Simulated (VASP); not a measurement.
# A single sheet of In3Te4: what the settings do to the level below the vacuum, part 2 of 2

Aim: find which settings matter for a slab model of a single sheet of In3Te4, and what they cost.

VASP 6.6.1, plane waves and PAW; the level of theory is named at each step.

So far. Step 18 (Another level, functional optB88-vdW, disp nonlocal): Against the base run its depth below the vacuum changes by +0.21 eV. Step 19 (Another level, functional r2SCAN, disp none): Against the base run its depth below the vacuum changes by +0.09 eV.

## 21. With spin orbit coupling

This step: PBEsol, spin-orbit coupling; plane waves and PAW (Te, In) (VASP 6.6.1).

For heavy elements spin-orbit coupling shifts the highest filled levels.

The input, INCAR:

```
SYSTEM = In3Te4
PREC = Normal
ENCUT = 350
EDIFF = 1E-06
NELM = 120
ISMEAR = 0
SIGMA = 0.05
LREAL = .FALSE.
ALGO = Normal
GGA = PS
LNONCOLLINEAR = .TRUE.
MAGMOM = 0 0 0 0 0 0 0 0 0 0 0 0 0 0 0 0 0 0 0 0 0
NBANDS = 46
GGA_COMPAT = .FALSE.
LASPH = .TRUE.
LSORBIT = .TRUE.
LORBIT = 11
LWAVE = .FALSE.
LCHARG = .FALSE.
KPAR = 4
IDIPOL = 3
LDIPOL = .TRUE.
DIPOL = 0.5 0.5 0.5
LVHAR = .TRUE.
LVACPOTAV = .TRUE.
```

The input, POSCAR:

```
In3Te4
1.0
    4.3405758950      0.0000000000      0.0000000000
   -2.1702879470      3.7590489920      0.0000000000
    0.0000000000      0.0000000000     25.6978597092
Te In
4 3
Direct
    0.6666666670      0.3333333330      0.7081469010
    0.3333333330      0.6666666670      0.5690649370
    0.0000000000      0.0000000000      0.4309350630
    0.6666666670      0.3333333330      0.2918530990
    0.0000000000      0.0000000000      0.6508141500
    0.6666666670      0.3333333330      0.5000000000
    0.3333333330      0.6666666670      0.3491858500
```

The input, KPOINTS:

```
Automatic mesh
0
Gamma
9 9 1
0 0 0
```

PAW data sets: Te and In (PBE family, release 64).

Started as:

```bash
mpirun -np 4 vasp_ncl
```

Elapsed: 1.8 min, on 4 MPI ranks of Intel Xeon Platinum 8259CL at 2.50GHz (Skylake/Cascade Lake), shared host; peak memory 2.3 GiB; 7.1 min of CPU time.

LASPH is switched on together with spin-orbit coupling, so the change from the scalar run holds both.

This step gave:

```
electronic cycles                          : 25
free energy (TOTEN)                        : -25.20 eV
energy at zero smearing                    : -25.19 eV
Fermi energy                               : 0.2254 eV
vacuum levels                              : 5.204, 5.204 eV
work functions of the upper and lower face : 4.979, 4.979 eV
highest filled level below the vacuum      : 4.979 eV
```

Against the base run its depth below the vacuum changes by -0.02 eV.

## 22. All levels side by side

Times are for 4 MPI ranks of Intel Xeon Platinum 8259CL at 2.50GHz (Skylake/Cascade Lake), shared host. Results by setting:

```
no.                       run  electronic cycles  bands  free energy (TOTEN) (eV)  eigenvalues first band  highest filled level below the vacuum (eV)     time  memory (GiB)
  1                  base run                 24     23                    -24.70                       5                                       5.000     21 s          0.98
  2    series over the cutoff                 23     23                    -24.70                       5                                       4.999    9.6 s          0.68
  3    series over the cutoff                 24     23                    -24.70                       5                                       5.000     15 s           0.8
  4  series over the smearing                 24     23                    -24.70                       5                                       4.993     23 s          0.98
  5  series over the smearing                 23     23                    -24.77                       5                                       5.094     27 s          0.97
  6  with spin orbit coupling                 25     46                    -25.20                      21                                       4.979  1.8 min           2.3
```

## 23. All runs together

This step: slab, study of settings, base PBEsol; plane waves and PAW (VASP 6.6.1).

No new run; the numbers come from the runs before.

This step gave:

```
highest filled level below the vacuum : 5.000 eV
```

Energies of other functionals are not comparable and are left out. All runs:

```
change from the base run  level below the vacuum (eV)  shift (eV)  energy change (meV/atom)  core seconds
                    base                            5           0                         0            84
              mesh 3 x 3                        5.538       0.538                     103.8          34.4
              mesh 6 x 6                        5.214       0.214                         2            72
            mesh 12 x 12                        5.106       0.106                      -1.3           144
              vacuum 5 A                            -           -                      -1.4            40
              vacuum 8 A                            -           -                      -0.2          48.8
             vacuum 24 A                            5           0                       0.1           116
           cutoff 210 eV                        4.999           0                       0.4          38.4
           cutoff 280 eV                            5           0                         0          61.6
        smearing 0.02 eV                        4.993      -0.007                       0.2            92
         smearing 0.4 eV                        5.094       0.094                      -1.1           108
                     LDA                        5.204       0.204                         -          79.2
                     PBE                        4.943      -0.057                         -            84
                    RPBE                         4.84      -0.159                         -            84
              optB88-vdW                        5.211       0.211                         -           636
                  r2SCAN                        5.086       0.087                         -           280
     spin-orbit coupling                        4.979      -0.021                         -           432
```

## 24. Results

| Quantity | Value |
| --- | --- |
| highest filled level below the vacuum | 5.00 eV |

What this shows: The base run puts the highest filled level 5.00 eV below the vacuum at the upper face. Among the meshes tried the largest shift is 0.54 eV (mesh 3 x 3, at 0.41 times the cost). The vacuum widths shift it by about 0.01 eV or less. The lower cutoffs shift it by about 0.01 eV or less. Among the smearing widths the largest shift is 0.09 eV (smearing 0.4 eV, at 1.3 times the cost). With vacuum 5 A and vacuum 8 A the program printed no vacuum level, so no level is given there, and the line on vacuum widths holds for the others alone. The densest mesh still moves the level by 0.11 eV, so the base mesh is converged no better than that. The functionals span 0.37 eV, from RPBE to optB88-vdW. The program warns that it found no field-free region at its default tolerance, also in runs whose level could not be checked against a flat part of the potential; that adds doubt to those levels. The thickness of the slab was not varied, and the small cell can't reconstruct. The run with spin-orbit coupling also switches on LASPH, which the base run lacks. Costs come from a shared host, and the base run also writes a finer density of states, so small ratios mean little. All runs hold the atoms as cut and share one family of PAW data sets, so relaxation and each functional's own lattice are left out. LASPH is on in the runs with optB88-vdW and r2SCAN and off in those with LDA, PBE, PBEsol and RPBE, so these rows differ in more than the functional.

[Lines on the potential files, build, host, timing and source positions are cut from VASP's logs without a mark.]

[Logs are printed without paths, hosts, clocks, repeated set-up lines and the standing remarks that a program may print on its own settings, such as how far it seeks lower states.]

[Hosts, paths, dates, database ids (printed as entryN), source tags and the programs' standing remarks are cut or masked in the printed files.]

[In band tables of VASP the shares of atoms and orbitals are scaled to a sum of 1 inside the atoms' spheres.]

[Runs that stopped without an error message from VASP are left out.]
